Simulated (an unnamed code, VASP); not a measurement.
# TiSb (P6_3/mmc) in two plane-wave programs

Aim: how closely do two programs agree when they are given the same cell, functional and k mesh? The cell is taken from a series of runs on this material, whose earlier steps may have relaxed, scaled, displaced or heated it; both programs get it as it stands.

Method: plane waves, with VASP 6.6.1 beside it; PBE, in the unnamed code.

### Step 1. Starting point

Symmetry: P6_3/mmc, No. 194, hexagonal system. The conventional cell has a = 4.063 Å, b = 4.063 Å, c = 6.170 Å, α = 90.00°, β = 90.00°, γ = 120.00°. Ti has 6 Sb at 2.81 Å and 2 Ti at 3.09 Å nearest. Nearest to Sb lie 6 Ti at 2.81 Å. Farther neighbours are not listed.

### Step 2. The unnamed code: relaxation of cell and atoms, PBE

The unnamed code runs on its default PAW (the set named soft_2) files.

The relaxed volume is the usual yardstick between codes: in a stiff, nearly cubic crystal its relative difference is about their pressure difference at one cell divided by the bulk modulus.

Input file input.yaml:

```yaml
crystal:
  lattice:
    - [4.0629806, 0.0, 0.0]
    - [-2.0314903, 3.5186444, 0.0]
    - [0.0, 0.0, 6.1704967]
  atoms:
    - { symbol: Ti, position: [0.0, 0.0, 0.0] }
    - { symbol: Ti, position: [0.0, 0.0, 0.5] }
    - { symbol: Sb, position: [0.33333333, 0.66666667, 0.25] }
    - { symbol: Sb, position: [0.66666667, 0.33333333, 0.75] }
basis:
  ecutwfc: 420
  xc_grid: 2
hamiltonian:
  xc: pbe
kpoints:
  mp_grid: { grid: [11, 11, 6] }
scf:
  occupations: { method: fermi_dirac, width: 0.05 }
  max_iter: 150
output:
  forces: true
  stress: true
relax:
  f_tol: 0.01
  max_steps: 60
  cell: {}
checkpoint:
  write: "../pbe.run"
  compress: false
  write_wavefunctions: false
  write_every: 100000
```

Run with:

```console
$ dft run input.yaml --threads 1 --pin off --max-ram 2355MiB --backend cpu --events-out ev --progress --plain --runs-dir out
```

Numbers of over 12 decimals in the logs are rounded to 6 here.

Log:

```text
Engine: dft, aarch64-unknown-linux-gnu
Pseudopotentials: kind: paw
Pseudopotential: Ti, paw, valence charge 12, recommended cutoff 420 eV (normal), Ti.paw
Pseudopotential: Sb, paw, valence charge 15, recommended cutoff 420 eV (normal), Sb.paw
Functional definition: PBE
  parameter kappa = 0.804
  parameter beta = 0.066725
  exchange = pbe_x(kappa = kappa, mu = beta*pi^2/3)
  correlation = pbe_c(beta = beta)
Crystal: 4 atoms, lattice volume = 88.215 Å³
Basis set: ecut = 420 eV, 1725 PW (Γ), exchange–correlation on 60×60×90 points (8 copies of the dense FFT grid, shifted against one another)
Bands: 33, of which v1, the nominal top of the filled ones, is band 27 counted from 1 (26 counted from 0)
Symmetry: 24 space group operations
Space group: P63/mmc (ITA 194), of the structure as read, at distance tolerance 4.5e-5 Å
k-points: 64 of 726
Non-local potential: Ti, projectors of the file, l = 0: 3, l = 1: 2, l = 2: 3, l = 3: 1
Non-local potential: Sb, projectors of the file, l = 0: 2, l = 1: 2, l = 2: 2, l = 3: 2
PAW form: soft (Blöchl's): semilocal exchange-correlation on the pseudo side does not see the compensation charge
PAW one-centre angular grid: Ti, 590 points (default); XC on 64 Gauss nodes
PAW one-centre angular grid: Sb, 590 points (default); XC on 64 Gauss nodes
Initial density: superposition of atomic densities (neutral atoms: chi_scale 0, normalization atom), corrected by the library's trained network
Initial wavefunctions: pseudopotential atomic-orbital guess
Functional: x = pbe(κ = 0.804, μ = 0.219515), c = pbe(β = 0.066725)
SCF iter   1: F=—  HF=-17970.195972 eV  |F-HF|=—  |Δ(HF+E_count)|=         —  Δρ=2.06e-3  dr2=3.02e-3  ethr=1.77e-3  ⟨swp⟩=6.1  Hψ=9336  notcnv=0
preconditioner: auto → Kerker (q_TF=auto, 2.514 Å⁻¹)  [metal: Δε(μ)=0.009 eV  Ē_g=5.072 eV  σ=0.050 eV  W_gap=0.05  n_scr=22 (ndim 8)  ℏωp=16.8 eV  f_vac=0.000  D(μ)=3.61/eV (n_scr^D=34)]
SCF iter   2: F=—  HF=-17970.195703 eV  |F-HF|=—  |Δ(HF+E_count)|=   2.70e-4  Δρ=9.95e-4  dr2=6.94e-4  ethr=5.59e-6  ⟨swp⟩=2.0  Hψ=3100  notcnv=0
SCF iter   3: F=—  HF=-17970.195887 eV  |F-HF|=—  |Δ(HF+E_count)|=   1.85e-4  Δρ=2.52e-4  dr2=4.72e-5  ethr=1.29e-6  ⟨swp⟩=2.0  Hψ=2685  notcnv=0
SCF iter   4: F=—  HF=-17970.195913 eV  |F-HF|=—  |Δ(HF+E_count)|=   2.58e-5  Δρ=6.54e-5  dr2=3.19e-6  ethr=8.73e-8  ⟨swp⟩=2.0  Hψ=2701  notcnv=0
SCF iter   5: F=—  HF=-17970.195914 eV  |F-HF|=—  |Δ(HF+E_count)|=   5.77e-7  Δρ=1.66e-5  dr2=1.83e-7  ethr=5.91e-9  ⟨swp⟩=3.0  Hψ=4193  notcnv=0
SCF iter   6: F=-17970.195914 eV  HF=-17970.195914 eV  |F-HF|=6.66e-9  |Δ(HF+E_count)|=   1.77e-7  Δρ=3.91e-6  dr2=8.86e-9  ethr=1.85e-10  ⟨swp⟩=4.4  Hψ=6507  notcnv=0
SCF 1 converged in 6 iterations: F = -17970.195914 eV  dr2 = 8.86e-9
  greatest PAW one-centre occupation: 0.999 electrons in one spin orbital (limit 2), on the Ti atom at site 1 (counted from 0), in its partial waves of l = 0
relax step   1: F+E_penalty+E_count = -17970.19591391 eV  Δ(F+E_penalty+E_count) = +0.000e0 eV  max|allowed force component| = 3.701e-17 eV/Å  Δτ_max = 0.0000 Å  P = +0.735 GPa  Ω = 88.215 Å³  (6 SCF iters, dr2 threshold 1.00e-7 eV, accepted)
[...]
relax step   3: F+E_penalty+E_count = -17970.19925649 eV  Δ(F+E_penalty+E_count) = -3.343e-3 eV  max|allowed force component| = 3.469e-17 eV/Å  Δτ_max = 0.0000 Å  P = -0.021 GPa  Ω = 88.857 Å³  energy of the carried Pulay correction = -1.210e-4 eV  (10 SCF iters, accepted)
[...]
relax step   4: F+E_penalty+E_count = -17970.19946437 eV  Δ(F+E_penalty+E_count) = -2.079e-4 eV  max|allowed force component| = 3.123e-17 eV/Å  Δτ_max = 0.0000 Å  P = -0.042 GPa  Ω = 88.846 Å³  energy of the carried Pulay correction = -1.189e-4 eV  (6 SCF iters, dr2 threshold 4.58e-8 eV, accepted)
[...]
relax step   5: F+E_penalty+E_count = -17970.19949570 eV  Δ(F+E_penalty+E_count) = -3.133e-5 eV  max|allowed force component| = 1.133e-16 eV/Å  Δτ_max = 0.0000 Å  P = -0.001 GPa  Ω = 88.796 Å³  energy of the carried Pulay correction = -1.093e-4 eV  (6 SCF iters, dr2 threshold 9.33e-9 eV, accepted)
[...]
relax step   6: F+E_penalty+E_count = -17970.19960209 eV  Δ(F+E_penalty+E_count) = -1.064e-4 eV  max|allowed force component| = 1.203e-16 eV/Å  Δτ_max = 0.0000 Å  P = -0.002 GPa  Ω = 88.796 Å³  stress off target by 2.95e-3 GPa  SCF on the basis re-selected at this cell (its energy is not comparable with the rows above)  (7 SCF iters)
basis re-selected at this cell: Δ(F+E_penalty+E_count) = -1.064e-4 eV, ΔP = -0.001 GPa vs the last step (what re-selecting the basis moved, of the pressure what is left beyond the Pulay correction that the steps carried, after the strain that the cell walked since its last selection, with what the two solves' SCF thresholds leave and, on support functions, any second-order correction that the steps lacked; it is no m [...]
SCF converged after 7 iterations
Free energy (F): -17970.199602 eV
Harris-Foulkes:  -17970.199602 eV  (|F-HF|=0.00e0)
Internal energy: -17970.169480 eV  (E = F + TS)
E sigma→0 (E₀):  -17970.184541 eV
Entropy (-TS):   -0.030123 eV (-7.531 meV/atom)
Fermi energy:    12.214576 eV
--- Per-component energies (eV) ---
  E_band       = -618.559941
  E_kinetic    = 960.593888
  E_local      = -4736.175899  (includes V_loc(G=0)·N_el)
  E_nonlocal   = 745.720659
  E_hartree    = 2093.957296
  E_xc         = -472.667922
  E_vxc        = -437.845343  (∫ρ·V_xc dr)
  E_paw        = -11250.658588  (= ΣΔE_a)
  E_vpaw       = -1338.768089  (= ΣTr[D̂ρ^β])
  E_aug_tail   = 0.000250  (compensation charges beyond the density's cutoff)
  E_ewald      = -5310.939163
  E_smearing   = -0.030123  (= −TS)
  E_closure    = -0.000000  (closes the sum)
  Σ components = -17970.199602   (vs F -17970.199602, Δ=0.00e0)
--- Forces (eV/Å), atoms counted from 1 ---
  atom   1  Ti     0.00000000     0.00000000     0.00000000
  atom   2  Ti     0.00000000     0.00000000     0.00000000
  atom   3  Sb    -0.00000000    -0.00000000     0.00000000
  atom   4  Sb     0.00000000     0.00000000     0.00000000
  max |Σ_I F_I| component: 9.25e-18 eV/Å
--- Stress (GPa, compression-positive) ---
       -0.002953      -0.000000       0.000000
        0.000000      -0.002953       0.000000
        0.000000       0.000000      -0.000118
  P = ⅓ Tr σ = -0.0020 GPa (-0.020 kbar)
--- Relaxed structure (5 steps of the walk, 4 accepted, 1 SCFs on fresh bases) ---
  F+E_penalty+E_count = -17970.19960209 eV   max|allowed force component| = 1.203e-16 eV/Å   (the final SCF, on the basis selected at the relaxed cell)
  cell:  # Å, volume = 88.7960 Å³
    - [4.050989, 0, 0.0]
    - [-2.025495, 3.508260, 0.0]
    - [0.0, 0.0, 6.247992]
  atoms:
    - { symbol: Ti, position: [0, 0, 0] }
    - { symbol: Ti, position: [0, 0, 0.500000] }
    - { symbol: Sb, position: [0.333333, 0.666667, 0.250000] }
    - { symbol: Sb, position: [0.666667, 0.333333, 0.75] }
```

Wall time 46 s (1 thread of Arm Neoverse V2, shared host); peak memory 0.45 GiB.

### Step 3. VASP: relaxation of cell and atoms, PBE

The same cell, functional, mesh and smearing now go to VASP, with its own data sets.

Lines of VASP's logs that name or quote its potential files are left out.

Input file INCAR:

```
SYSTEM = TiSb
PREC = Accurate
ENCUT = 500
EDIFF = 1E-07
NELM = 120
ISMEAR = -1
SIGMA = 0.05
LREAL = .FALSE.
ALGO = Normal
GGA = PE
NBANDS = 23
LASPH = .TRUE.
LORBIT = 11
LWAVE = .FALSE.
LCHARG = .FALSE.
ISIF = 3
IBRION = 2
NSW = 80
EDIFFG = -0.005
GGA_COMPAT = .FALSE.
NELMIN = 4
```

Input file POSCAR:

```
TiSb
1.0
    4.0629810000      0.0000000000      0.0000000000
   -2.0314900000      3.5186440000      0.0000000000
    0.0000000000      0.0000000000      6.1704970000
Ti Sb
2 2
Direct
    0.0000000000      0.0000000000      0.0000000000
    0.0000000000      0.0000000000      0.4999999190
    0.3333332987      0.6666667614      0.2499999595
    0.6666664552      0.3333332386      0.7500000405
```

Input file KPOINTS:

```
Automatic mesh
0
Gamma
11 11 6
0 0 0
```

Potentials, in the order of the species: Ti_sv and Sb (PBE family, release 64).

Run with:

```console
$ mpirun -np 1 vasp_std
```

Log:

```text
[banner, memory and clock lines left out]
running    1 mpi-ranks, on    1 nodes
 distrk:  each k-point on    1 cores,    1 groups
 distr:  one band on    1 cores,    1 groups

 POSCAR found type information on POSCAR TiSb
 POSCAR found :  2 types and       4 ions
 LDA part: xc-table for (Slater+PW92), standard interpolation
 POSCAR, INCAR and KPOINTS ok, starting setup
 FFT: planning ... GRIDC
 FFT: planning ... GRID_SOFT
 FFT: planning ... GRID
 WAVECAR not read
 entering main loop
       N       E                     dE             d eps       ncg     rms          rms(c)
DAV:   1     0.338527893332E+03    0.33853E+03   -0.15452E+04  2952   0.146E+03
DAV:   2     0.692920655790E+01   -0.33160E+03   -0.32350E+03  3105   0.423E+02
DAV:   3    -0.265813539020E+02   -0.33511E+02   -0.32810E+02  5089   0.123E+02
DAV:   4    -0.290980142821E+02   -0.25167E+01   -0.25011E+01  4460   0.287E+01
DAV:   5    -0.292532878366E+02   -0.15527E+00   -0.15525E+00  4115   0.543E+00    0.136E+01
DAV:   6    -0.262368350037E+02    0.30165E+01   -0.31281E+01  3800   0.411E+01    0.550E+00
DAV:   7    -0.258502746602E+02    0.38656E+00   -0.48405E+00  3783   0.167E+01    0.341E+00
DAV:   8    -0.258319019288E+02    0.18373E-01   -0.59118E-01  4438   0.570E+00    0.115E+00
DAV:   9    -0.258136422564E+02    0.18260E-01   -0.14568E-01  3866   0.301E+00    0.349E-01
DAV:  10    -0.258147775094E+02   -0.11353E-02   -0.43561E-03  4301   0.546E-01    0.952E-02
DAV:  11    -0.258148814456E+02   -0.10394E-03   -0.10956E-03  4326   0.213E-01    0.797E-02
DAV:  12    -0.258148218220E+02    0.59624E-04   -0.43875E-04  4002   0.150E-01    0.742E-03
DAV:  13    -0.258148215089E+02    0.31306E-06   -0.96908E-06  4291   0.252E-02    0.337E-03
DAV:  14    -0.258148206969E+02    0.81201E-06   -0.92315E-07  3636   0.834E-03    0.245E-03
DAV:  15    -0.258148210389E+02   -0.34194E-06   -0.13813E-07  2563   0.344E-03    0.714E-04
DAV:  16    -0.258148211008E+02   -0.61958E-07   -0.20126E-08  2123   0.109E-03
   1 F= -.25814821E+02 E0= -.25800080E+02  d E =-.258148E+02
[...]
2 F= -.25816417E+02 E0= -.25801261E+02  d E =-.159549E-02
[...]
3 F= -.25817261E+02 E0= -.25802262E+02  d E =-.243962E-02
[...]
4 F= -.25818029E+02 E0= -.25802981E+02  d E =-.768641E-03
[...]
5 F= -.25818627E+02 E0= -.25803506E+02  d E =-.136665E-02
 curvature:  -1.50 expect dE=-0.903E-05 dE for cont linesearch -0.729E-05
 ZBRENT: extrapolating
 opt :   2.7664  next Energy=   -25.818635 (dE=-0.137E-02)
 bond charge predicted
       N       E                     dE             d eps       ncg     rms          rms(c)
DAV:   1    -0.258187385769E+02   -0.11120E-03   -0.50317E-03  3071   0.867E-01    0.807E-02
DAV:   2    -0.258186609249E+02    0.77652E-04   -0.47134E-04  3026   0.181E-01    0.364E-02
DAV:   3    -0.258186369256E+02    0.23999E-04   -0.47298E-05  4032   0.499E-02    0.105E-02
DAV:   4    -0.258186349754E+02    0.19502E-05   -0.94239E-06  4612   0.229E-02    0.328E-03
DAV:   5    -0.258186349304E+02    0.44994E-07   -0.83972E-07  3639   0.702E-03
   6 F= -.25818635E+02 E0= -.25803506E+02  d E =-.137421E-02
 curvature:  -1.57 expect dE=-0.125E-05 dE for cont linesearch -0.220E-06
 trial: gam=-0.00228 g(F)=  0.106E-41 g(S)=  0.800E-06 ort = 0.125E-04 (trialstep = 0.129E+01)
 search vector abs. value=  0.748E-06
 reached required accuracy - stopping structural energy minimisation
```

Hardware: 1 MPI rank of Intel Xeon 6975P-C (Granite Rapids), shared host.

Parts of OUTCAR (step 3):

```text
ion  position               nearest neighbor table
   1  0.000  0.000  0.000-   4 2.81   3 2.81   3 2.81   4 2.81   3 2.81   4 2.81
   2  0.000  0.000  0.500-   3 2.81   3 2.81   4 2.81   3 2.81   4 2.81   4 2.81
   3  0.333  0.667  0.250-   2 2.81   1 2.81   2 2.81   1 2.81   2 2.81   1 2.81
   4  0.667  0.333  0.750-   1 2.81   1 2.81   2 2.81   1 2.81   2 2.81   2 2.81

  LATTYP: Found a hexagonal cell.
 ALAT       =     4.0629810000
 C/A-ratio  =     1.5187117538

 Subroutine GETGRP returns: Found 24 space group operations
 (whereof 12 operations were pure point group operations)

The static configuration has the point symmetry D_3d.
 The point group associated with its full space group is D_6h.

 Found     64 irreducible k-points:

   k-points           NKPTS =     64   k-points in BZ     NKDIM =     64   number of bands    NBANDS=     23

   dimension x,y,z NGX =    30 NGY =   30 NGZ =   48
   dimension x,y,z NGXF=    60 NGYF=   60 NGZF=   96

   ENCUT  =  500.0 eV  36.75 Ry    6.06 a.u.   7.41  7.41 11.25*2*pi/ulx,y,z

   NELECT =      34.0000    total number of electrons

 k-points in reciprocal lattice and weights: Automatic mesh
   0.00000000  0.00000000  0.00000000       0.001
   0.09090909  0.00000000  0.00000000       0.008
   0.18181818  0.00000000  0.00000000       0.008
   0.27272727  0.00000000  0.00000000       0.008
   0.36363636  0.00000000  0.00000000       0.008
   0.45454545 -0.00000000  0.00000000       0.008
   0.09090909  0.09090909  0.00000000       0.008
   0.18181818  0.09090909  0.00000000       0.017
   0.27272727  0.09090909  0.00000000       0.017
[...]
0.27272727  0.27272727  0.50000000       0.008
   0.36363636  0.27272727  0.50000000       0.008

 average (electrostatic) potential at core
       1 -73.0673       2 -73.0673       3 -83.9679       4 -83.9679

 E-fermi :   8.3700

 k-point     1 :       0.0000    0.0000    0.0000
  band No.  band energies     occupation
    ...
     14       7.2868      2.00000
     15       8.1209      1.98638
     16       8.1209      1.98638
     17       8.3528      1.17005
     18       8.3528      1.17004
     19       9.4184      0.00000
     20       9.4184      0.00000
     21       9.6388      0.00000
     22       9.6388      0.00000
     23      10.0937      0.00000

 k-point     2 :       0.0909    0.0000    0.0000
  band No.  band energies     occupation
    ...
     14       7.1871      2.00000
     15       7.8118      1.99997
     16       7.8939      1.99985
     17       8.0306      1.99775
     18       8.4063      0.65258
     19       9.2928      0.00000
     20       9.5195      0.00000
     21       9.5564      0.00000
     22       9.6370      0.00000
     23      10.5584      0.00000

 k-point     3 :       0.1818    0.0000    0.0000
  band No.  band energies     occupation
    ...
     13       5.9330      2.00000
     14       6.5241      2.00000
     15       7.4311      2.00000
     16       7.4805      2.00000
     17       7.4849      2.00000
     18       8.5565      0.04684
     19       9.1938      0.00000
     20       9.4054      0.00000
     21       9.6337      0.00000
     22       9.6521      0.00000
    ...

  Total        0.0020397      0.0020397      0.0076138      0.0000000     -0.0000000      0.0000000
  in kB        0.0368102      0.0368102      0.1374069      0.0000000     -0.0000000      0.0000000
  external PRESSURE =       0.0703424 kB  Pullay stress =       0.0000000 kB

  energy-cutoff  :      500.00
  volume of cell :       88.78
      direct lattice vectors                 reciprocal lattice vectors
     4.050145962 -0.000000002 -0.000000000     0.246904682  0.142550480  0.000000000
    -2.025072484  3.507528539  0.000000000     0.000000000  0.285101030  0.000000000
     0.000000000 -0.000000000  6.249334453     0.000000000 -0.000000000  0.160017040

 POSITION                                       TOTAL-FORCE (eV/Angst)
 -----------------------------------------------------------------------------------
     -2.02507      3.50753      0.00000         0.000000     -0.000000      0.000000
      2.02507      3.50753      3.12467        -0.000000      0.000000      0.000000
     -0.00000      2.33835      1.56233         0.000000     -0.000000      0.000000
      2.02507      1.16918      4.68700        -0.000000      0.000000      0.000000
 -----------------------------------------------------------------------------------
    total drift:                                0.000066     -0.000000      0.000921

  FREE ENERGIE OF THE ION-ELECTRON SYSTEM (eV)
  ---------------------------------------------------
  free  energy   TOTEN  =       -25.8186349304 eV

  energy  without entropy=      -25.7883777690  energy(sigma->0) =      -25.80350635

 reached required accuracy - stopping structural energy minimisation

 total charge
# of ion       s       p       d       tot
------------------------------------------
    1        2.163   6.103   1.925  10.190
    2        2.163   6.103   1.925  10.190
    3        1.115   1.396   0.041   2.552
    4        1.115   1.396   0.041   2.552
--------------------------------------------------
tot          6.555  14.998   3.931  25.485

[... 3 further parts left out ...]
```

### Step 4. Side by side

Known differences besides the potentials themselves: the data sets hold 54 valence electrons in the unnamed code (on its default PAW (the set named soft_2) files) and 34 in VASP; the cutoff is 420 eV in the unnamed code and 500 eV in VASP; the unnamed code adds a Pulay correction to the stress that steers its cell, VASP none. Total energies have different zeros and are not compared.

Both answers:

```
                                         quantity  unnamed  VASP  difference
                                      volume (Å³)   88.80  88.78     +0.02 %
edge a after relaxation, in the typed setting (Å)   4.051  4.050     +0.02 %
edge c after relaxation, in the typed setting (Å)   6.248  6.249     -0.02 %
```

### Step 5. What came out

- difference in edge a after relaxation, in the typed setting (relaxation of cell and atoms, PBE): 0.022 %

**Reading.** The difference in edge a after relaxation, in the typed setting is 0.022 % (relaxation of cell and atoms, PBE), within the 1.2 % picked in this series as the mark of a large difference, as far as the stopping tolerances let one tell. The data sets hold unlike numbers of valence electrons (54 in the unnamed code and 34 in VASP), so part of the differences may come from the potentials. How closely two codes agree says nothing of how well the functional describes the real material.

[Lines on the potential files, build, host, timing and source positions are cut from VASP's logs without a mark.]

[Logs are printed without paths, hosts, clocks, repeated set-up lines and the standing remarks that a program may print on its own settings, such as how far it seeks lower states.]

[Hosts, paths, dates, database ids (printed as entryN), source tags and the programs' standing remarks are cut or masked in the printed files.]

[VASP runs that did not converge can be left out without a line of their own.]
